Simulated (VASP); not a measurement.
# HfOs (Pm-3m) in VASP: a series of runs

Runs on HfOs. Level: PBEsol. Tasks: relaxation of cell and atoms.

Everything below comes from runs of VASP 6.6.1. Logs are shortened: lines on timing, memory, paths and dates and some standing lists are left out, and cuts for length are marked.

### 1 The cell of the first run

It takes space group Pm-3m (No. 221, cubic). The conventional cell has a = 3.224 Å, b = 3.224 Å, c = 3.224 Å, α = 90.00°, β = 90.00°, γ = 90.00°. Within 3.7 Å of Hf (site symmetry m-3m) lie 8 Os at 2.79 Å and 6 Hf at 3.22 Å. Within 3.7 Å of Os (site symmetry m-3m) lie 8 Hf at 2.79 Å and 6 Os at 3.22 Å.

### 2 Relaxation of cell and atoms, PBEsol, target pressure 7 GPa, at which the enthalpy is minimised

The input, INCAR:

```
SYSTEM = HfOs
ALGO = Normal ; EDIFF = 1E-7
EDIFFG = -0.002 ; ENCUT = 600
GGA = PS ; GGA_COMPAT = .False.
IBRION = 2 ; ISIF = 3
ISMEAR = -1 ; LASPH = .True.
LCHARG = .False. ; LREAL = .False.
LWAVE = .False. ; NELM = 120
NELMIN = 4 ; NSW = 100
PREC = Accurate ; PSTRESS = 70.0
SIGMA = 0.1
```

The input, KPOINTS:

```
k-points
0
Gamma
  14 14 14
  0 0 0
```

The input, POSCAR:

```
HfOs
1.0
    3.2240016841      0.0000000000      0.0000000000
    0.0000000000      3.2240016841      0.0000000000
    0.0000000000      0.0000000000      3.2240016841
Hf Os
1 1
Direct
    0.0000000000      0.0000000000      0.0000000000
    0.5000000000      0.5000000000      0.5000000000
```

Potentials or basis: VASP PAW PBE potentials, release 64 (Hf_pv, Os).

Started as:

```sh
$ cat potpaw_PBE.64/Hf_pv/POTCAR potpaw_PBE.64/Os/POTCAR > POTCAR
$ mpirun -np 1 vasp_std > vasp.out
```

OUTCAR:

```text
SYSTEM = HfOs
   EDIFF = 1E-7
   EDIFFG = -0.002
   ENCUT = 600
   GGA = PS
   IBRION = 2
   ISIF = 3
   ISMEAR = -1
   LASPH = .True.
   LREAL = .False.
   NELM = 120
   NELMIN = 4
   NSW = 100
   PREC = Accurate
   PSTRESS = 70.0

 ion  position               nearest neighbor table
   1  0.000  0.000  0.000-   2 2.79   2 2.79   2 2.79   2 2.79   2 2.79   2 2.79   2 2.79   2 2.79

   2  0.500  0.500  0.500-   1 2.79   1 2.79   1 2.79   1 2.79   1 2.79   1 2.79   1 2.79   1 2.79

  LATTYP: Found a simple cubic cell.
 ALAT       =     3.2240016841

  Lattice vectors:

 A1 = (   3.2240016841,   0.0000000000,   0.0000000000)
 A2 = (   0.0000000000,   3.2240016841,   0.0000000000)
 A3 = (   0.0000000000,   0.0000000000,   3.2240016841)

Analysis of symmetry for initial positions (statically):
=====================================================================
 Subroutine PRICEL returns:
 Original cell was already a primitive cell.

 Routine SETGRP: Setting up the symmetry group for a
 simple cubic supercell.

 Subroutine GETGRP returns: Found 48 space group operations
 (whereof 48 operations were pure point group operations)
 out of a pool of 48 trial point group operations.

The static configuration has the point symmetry O_h .

Analysis of symmetry for dynamics (positions and initial velocities):
=====================================================================
 Subroutine PRICEL returns:
 Original cell was already a primitive cell.

 Routine SETGRP: Setting up the symmetry group for a
 simple cubic supercell.

 Subroutine GETGRP returns: Found 48 space group operations
 (whereof 48 operations were pure point group operations)
 out of a pool of 48 trial point group operations.

The dynamic configuration has the point symmetry O_h .

 Subroutine INISYM returns: Found 48 space group operations
 (whereof 48 operations are pure point group operations),
 and found     1 'primitive' translations

----------------------------------------------------------------------------------------

                                     Primitive cell

  volume of cell :      33.5109

  direct lattice vectors                    reciprocal lattice vectors
     3.224001684  0.000000000  0.000000000     0.310173535  0.000000000  0.000000000
     0.000000000  3.224001684  0.000000000     0.000000000  0.310173535  0.000000000
     0.000000000  0.000000000  3.224001684     0.000000000  0.000000000  0.310173535

  length of vectors
     3.224001684  3.224001684  3.224001684     0.310173535  0.310173535  0.310173535

  position of ions in fractional coordinates (direct lattice)
     0.000000000  0.000000000  0.000000000
     0.500000000  0.500000000  0.500000000

  ion indices of the primitive-cell ions
   primitive index   ion index
                 1           1
                 2           2

----------------------------------------------------------------------------------------

 KPOINTS: k-points

Automatic generation of k-mesh.
 Grid dimensions read from file:
 generate k-points for:   14   14   14

 Generating k-lattice:

  Cartesian coordinates                     Fractional coordinates (reciprocal lattice)
     0.022155253  0.000000000  0.000000000     0.071428571  0.000000000  0.000000000
     0.000000000  0.022155253  0.000000000     0.000000000  0.071428571  0.000000000
     0.000000000  0.000000000  0.022155253     0.000000000  0.000000000  0.071428571

  Length of vectors
     0.022155253  0.022155253  0.022155253

  Shift w.r.t. Gamma in fractional coordinates (k-lattice)
     0.000000000  0.000000000  0.000000000

 Subroutine IBZKPT returns following result:
 ===========================================

 Found    120 irreducible k-points:

 Following reciprocal coordinates:
            Coordinates               Weight
  0.000000  0.000000  0.000000      1.000000
  0.071429  0.000000  0.000000      6.000000
  0.142857  0.000000  0.000000      6.000000
  0.214286  0.000000  0.000000      6.000000
  0.285714  0.000000  0.000000      6.000000
  0.357143  0.000000  0.000000      6.000000
[... 16 lines left out ...]
  0.285714  0.214286  0.000000     24.000000
  0.357143  0.214286  0.000000     24.000000
 [... further k-points ...]
   k-points           NKPTS =    120   k-points in BZ     NKDIM =    120   number of bands    NBANDS=     13
   number of dos      NEDOS =    301   number of ions     NIONS =      2
   total plane-waves  NPLWV =  21952
   dimension x,y,z NGX =    28 NGY =   28 NGZ =   28
   dimension x,y,z NGXF=    56 NGYF=   56 NGZF=   56
   ions per type =               1   1
   NGX,Y,Z   is equivalent  to a cutoff of  14.44, 14.44, 14.44 a.u.
   NGXF,Y,Z  is equivalent  to a cutoff of  28.88, 28.88, 28.88 a.u.
 SYSTEM =  HfOs
   PREC   = accura    normal or accurate (medium, high low for compatibility)
   ISTART =      0    job   : 0-new  1-cont  2-samecut
   ICHARG =      2    charge: 1-file 2-atom 10-const
   ISPIN  =      1    spin polarized calculation?
   LNONCOLLINEAR =      F non collinear calculations
   LSORBIT =      F    spin-orbit coupling
   LASPH  =      T    aspherical Exc in radial PAW
   ENCUT  =  600.0 eV  44.10 Ry    6.64 a.u.   6.44  6.44  6.44*2*pi/ulx,y,z
   NELM   =    120;   NELMIN=  4; NELMDL= -5     # of ELM steps
   EDIFF  = 0.1E-06   stopping-criterion for ELM
   LREAL  =      F    real-space projection
   EDIFFG = -.2E-02   stopping-criterion for IOM
   NSW    =    100    number of steps for IOM
   IBRION =      2    ionic relax: 0-MD 1-quasi-New 2-CG
   NFREE  =      1    steps in history (QN), initial steepest desc. (CG)
   ISIF   =      3    stress and relaxation
   ISYM   =      2    0-nonsym 1-usesym 2-fastsym
   POTIM  = 0.5000    time-step for ionic-motion
   TEBEG  =    0.0;   TEEND  =   0.0 temperature during run
   PSTRESS=   70.0 pullay stress
   NELECT =      18.0000    total number of electrons
   NUPDOWN=      -1.0000    fix difference up-down
   EMIN   =  10.00;   EMAX   =-10.00  energy-range for DOS
   EFERMI =   0.00;   METHOD = LEGACY
   ISMEAR =    -1;   SIGMA  =   0.10  broadening in eV -4-tet -1-fermi 0-gaus
   EFERMI_NEDOS =   21; number of points for ismear=-14 and -15
   IALGO  =     38    algorithm
   IMIX   =      4    mixing-type and parameters
     AMIX     =   0.40;   BMIX     =  1.00
     AMIX_MAG =   1.60;   BMIX_MAG =  1.00
  volume/ion in A,a.u.               =      16.76       113.07
  Fermi-wavevector in a.u.,A,eV,Ry     =   1.330772  2.514795 24.095303  1.770955
  Thomas-Fermi vector in A             =   2.459834
   LORBIT       =      0    0 simple, 1 ext, 2 COOP (PROOUT), +10 PAW based schemes
   GGA     = PS    functional components
   LHFCALC =     F    Hartree Fock is set to
   AEXX    =    0.0000 exact exchange contribution
   IVDW    =     0    specifies the selected vdW correction
   LEPSILON=     F    determine dielectric tensor
   LRPA    =     F    only Hartree local field effects (RPA)
 conjugate gradient relaxation of ions
 non-spin polarized calculation
  energy-cutoff  :      600.00
  volume of cell :       33.51
 maximum number of plane-waves:      1141
 NGX is ok and might be reduce to    28
   NGX = 13   NGY = 13   NGZ = 13

--------------------------------------- Ionic step        1  -------------------------------------------

 number of electron      18.0000001 magnetization

 Free energy of the ion-electron system (eV)
  ---------------------------------------------------
  ext. energy  EPLUGINS =         0.00000000
  ---------------------------------------------------
  free energy    TOTEN  =       -24.15064307 eV

  energy without entropy =      -24.14190147  energy(sigma->0) =      -24.14627227

------------------------ aborting loop because EDIFF is reached ----------------------------------------

  FORCE on cell =-STRESS in cart. coord.  units (eV):
  Direction    XX          YY          ZZ          XY          YZ          ZX
  --------------------------------------------------------------------------------------
  -------------------------------------------------------------------------------------
  Total       -0.1846166     -0.1846166     -0.1846166      0.0000000     -0.0000000      0.0000000
  in kB       -8.8266424     -8.8266424     -8.8266424      0.0000000     -0.0000000      0.0000000
  external PRESSURE =     -78.8266424 kB  Pullay stress =      70.0000000 kB

 VOLUME and BASIS-vectors are now :
 -----------------------------------------------------------------------------
  energy-cutoff  :      600.00
  volume of cell :       33.51
      direct lattice vectors                 reciprocal lattice vectors
     3.224001684  0.000000000  0.000000000     0.310173535  0.000000000  0.000000000
     0.000000000  3.224001684  0.000000000     0.000000000  0.310173535  0.000000000
     0.000000000  0.000000000  3.224001684     0.000000000  0.000000000  0.310173535
[... 198 lines left out ...]
  FREE ENERGIE OF THE ION-ELECTRON SYSTEM (eV)
  ---------------------------------------------------
  free  energy   TOTEN  =       -24.1337658541 eV

  energy  without entropy=      -24.1246296484  energy(sigma->0) =      -24.12919775

  enthalpy is  TOTEN    =       -22.7119288997 eV   P V=        1.4218369544

--------------------------------------- Ionic step        7  -------------------------------------------

 number of electron      18.0000000 magnetization

 Free energy of the ion-electron system (eV)
  ---------------------------------------------------
  ext. energy  EPLUGINS =         0.00000000
  ---------------------------------------------------
  free energy    TOTEN  =       -24.13207854 eV

  energy without entropy =      -24.12292308  energy(sigma->0) =      -24.12750081

 E-fermi :   7.3677     XC(G=0): -13.1074

 val. band max:        7.2708926088   @ k =   0.5000   0.3571   0.0714
 cond. band min:       7.3992172053   @ k =   0.5000   0.3571   0.0000
 fundamental gap:      0.1283245966
 Fermi energy:         7.3677045337

 k-point     1 :       0.0000    0.0000    0.0000
  band No.  band energies     occupation
      1     -22.7614      2.00000
      2     -22.7614      2.00000
      3     -22.7614      2.00000
      4      -1.8752      2.00000
      5       1.7358      2.00000
      6       1.7358      2.00000
      7       5.7422      2.00000
      8       5.7422      2.00000
      9       5.7423      2.00000
     10      10.0046      0.00000
     11      10.0046      0.00000
     12      13.7969      0.00000
     13      13.7969      0.00000

 k-point     2 :       0.0714    0.0000    0.0000
  band No.  band energies     occupation
      1     -22.7863      2.00000
      2     -22.7606      2.00000
      3     -22.7606      2.00000
      4      -1.7503      2.00000
      5       1.7928      2.00000
      6       1.8318      2.00000
      7       5.7244      2.00000
      8       5.7244      2.00000
      9       5.7806      2.00000
     10       9.8324      0.00000
     11      10.0595      0.00000
[... 339 lines left out ...]
 k-point    24 :       0.3571    0.2143    0.0000
  band No.  band energies     occupation
      1     -23.1225      2.00000
      2     -22.9100      2.00000
      3     -22.7308      2.00000
      4       1.1461      2.00000
      5       2.7060      2.00000
      6       4.0616      2.00000
      7       4.6813      2.00000
      8       5.2969      2.00000
      9       5.5784      2.00000
     10       8.1424      0.00086
     11       8.8554      0.00000
     12      10.2040      0.00000
     13      10.6233      0.00000

 [... further k-points ...]
[... 5 lines left out ...]
  --------------------------------------------------------------------------------------
  -------------------------------------------------------------------------------------
  Total        1.4206313      1.4206313      1.4206313      0.0000000      0.0000000     -0.0000000
  in kB       70.0257177     70.0257177     70.0257177      0.0000000      0.0000000     -0.0000000
  external PRESSURE =       0.0257177 kB  Pullay stress =      70.0000000 kB

 VOLUME and BASIS-vectors are now :
 -----------------------------------------------------------------------------
  energy-cutoff  :      600.00
  volume of cell :       32.50
      direct lattice vectors                 reciprocal lattice vectors
     3.191377175 -0.000000000  0.000000000     0.313344348 -0.000000000  0.000000000
     0.000000000  3.191377175  0.000000000     0.000000000  0.313344348  0.000000000
    -0.000000000 -0.000000000  3.191377175    -0.000000000 -0.000000000  0.313344348

 POSITION                                       TOTAL-FORCE (eV/Angst)
 -----------------------------------------------------------------------------------
     -0.00000     -0.00000      3.19138        -0.000000      0.000000      0.000000
      1.59569      1.59569      1.59569         0.000000     -0.000000      0.000000
 -----------------------------------------------------------------------------------
    total drift:                                0.000000      0.000000      0.000000

  FREE ENERGIE OF THE ION-ELECTRON SYSTEM (eV)
  ---------------------------------------------------
  free  energy   TOTEN  =       -24.1320785416 eV

  energy  without entropy=      -24.1229230837  energy(sigma->0) =      -24.12750081

  enthalpy is  TOTEN    =       -22.7119689475 eV   P V=        1.4201095942

 reached required accuracy - stopping structural energy minimisation
```

Wall time 1.8 min (1 thread of Intel Xeon 6975P-C (Granite Rapids), shared host); peak memory 0.23 GiB.

Results:

```
Free energy                                            : -24.1321 eV
Relaxed volume                                         : 16.25 Å³/atom
Relaxed cell                                           : a = 3.191 Å, b = 3.191 Å, c = 3.191 Å, α = 90.00°, β = 90.00°, γ = 90.00°
Space group after relaxing (to 0.05 Å)                 : Pm-3m (No. 221)
Energy change on relaxing (the enthalpy is what falls) : +9.3 meV/atom
Ionic steps                                            : 7
Pressure after relaxing                                : 7.0 GPa
Band gap on the k mesh                                 : zero (band 9 reaches 8.19 eV, above the bottom of band 10 at 6.65 eV)
```

The path:
```
step  energy change (eV)  largest force (eV/Å)  pressure (GPa)  volume (Å³)
   1              0.0000                0.0000           -0.88        33.51
   2              0.3905                0.0000           37.33        29.67
   3              0.0170                0.0000            6.69        32.54
   4              0.0184                0.0000            6.96        32.51
   5              0.0192                0.0000            7.13        32.49
   6              0.0169                0.0000            6.68        32.54
   7              0.0186                0.0000            7.00        32.50
```

Final structure:
```cif
data_structure
_symmetry_space_group_name_H-M 'P 1'
_symmetry_Int_Tables_number 1
_cell_length_a 3.1914
_cell_length_b 3.1914
_cell_length_c 3.1914
_cell_angle_alpha 90.000
_cell_angle_beta 90.000
_cell_angle_gamma 90.000
_cell_volume 32.50
loop_
_atom_site_label
_atom_site_type_symbol
_atom_site_fract_x
_atom_site_fract_y
_atom_site_fract_z
_atom_site_occupancy
Hf1 Hf 0.00000 0.00000 0.00000 1
Os1 Os 0.50000 0.50000 0.50000 1
```

Caveat: the cell is relaxed towards a set pressure, so the enthalpy falls and the energy may rise; the PAW data sets were made with another functional, which shifts forces and pressure a little; spin-orbit coupling is left out, which moves the levels of the heavy elements.

### 3 Relaxation of cell and atoms, PBEsol, target pressure 10 GPa, at which the enthalpy is minimised

The input, INCAR:

```
SYSTEM = HfOs
PREC = Accurate
ENCUT = 600
EDIFF = 1E-7
ISMEAR = -1
SIGMA = 0.1
LREAL = .FALSE.
LASPH = .TRUE.
NELM = 120
ALGO = Normal
ISIF = 3
LWAVE = .FALSE.
LCHARG = .FALSE.
GGA = PS
IBRION = 2
NSW = 100
EDIFFG = -0.002
PSTRESS = 100.0
GGA_COMPAT = .FALSE.
NELMIN = 4
```

The input, KPOINTS:

```
Automatic mesh
0
G
  14 14 14
  0 0 0
```

POSCAR is that of step 2.

Potentials or basis: VASP PAW PBE potentials, release 64 (Hf_pv, Os).

Started as:

```sh
$ cat potpaw_PBE.64/Hf_pv/POTCAR potpaw_PBE.64/Os/POTCAR > POTCAR
$ mpirun -np 1 vasp_std > vasp.out
```

Run time: 1.9 min. Hardware: 1 thread of Intel Xeon 6975P-C (Granite Rapids), shared host; peak memory 0.23 GiB.

Results (log left out):

| Item | Value |
| --- | --- |
| Free energy | -24.1138 eV |
| Relaxed volume | 16.08 Å³/atom |
| Relaxed cell | a = 3.180 Å, b = 3.180 Å, c = 3.180 Å, α = 90.00°, β = 90.00°, γ = 90.00° |
| Space group after relaxing (to 0.05 Å) | Pm-3m (No. 221) |
| Energy change on relaxing (the enthalpy is what falls) | +18.4 meV/atom |
| Ionic steps | 7 |
| Pressure after relaxing | 10.0 GPa |
| Band gap on the k mesh | zero (band 9 reaches 8.32 eV, above the bottom of band 10 at 6.76 eV) |

The path:
```
step  energy change (eV)  largest force (eV/Å)  pressure (GPa)  volume (Å³)
   1              0.0000                0.0000           -0.88        33.51
   2              0.7975                0.0000           57.91        28.29
   3              0.0325                0.0000            9.37        32.23
   4              0.0361                0.0000            9.91        32.17
   5              0.0378                0.0000           10.14        32.14
   6              0.0343                0.0000            9.65        32.20
   7              0.0368                0.0000           10.00        32.16
```

Final structure:
```
CELL_PARAMETERS angstrom
3.18006 0.00000 0.00000
0.00000 3.18006 0.00000
0.00000 0.00000 3.18006
ATOMIC_POSITIONS crystal
Hf 0.00000 0.00000 0.00000
Os 0.50000 0.50000 0.50000
```

Levels at points of the mesh, in eV from the Fermi level:
| k point | band 5 | band 6 | band 7 | band 8 | band 9 | band 10 | band 11 | band 12 | band 13 |
| --- | --- | --- | --- | --- | --- | --- | --- | --- | --- |
| (0.00, 0.00, 0.00) | -5.72 | -5.72 | -1.65 | -1.65 | -1.65 | 2.66 | 2.66 | 6.51 | 6.51 |
| (0.50, 0.00, 0.00) | -4.59 | -3.86 | -1.82 | -1.82 | -1.11 | -0.66 | 1.25 | 1.41 | 1.41 |
| (0.50, 0.50, 0.00) | -5.89 | -3.58 | -3.58 | 0.64 | 0.82 | 1.08 | 1.08 | 3.51 | 6.50 |
| (0.50, 0.50, 0.50) | -3.27 | -3.27 | -2.17 | -2.17 | -2.17 | 0.75 | 0.75 | 4.63 | 6.75 |

Caveat: the cell is relaxed towards a set pressure, so the enthalpy falls and the energy may rise; the PAW data sets were made with another functional, which shifts forces and pressure a little; spin-orbit coupling is left out, which moves the levels of the heavy elements.

[end of part 1 of 2]
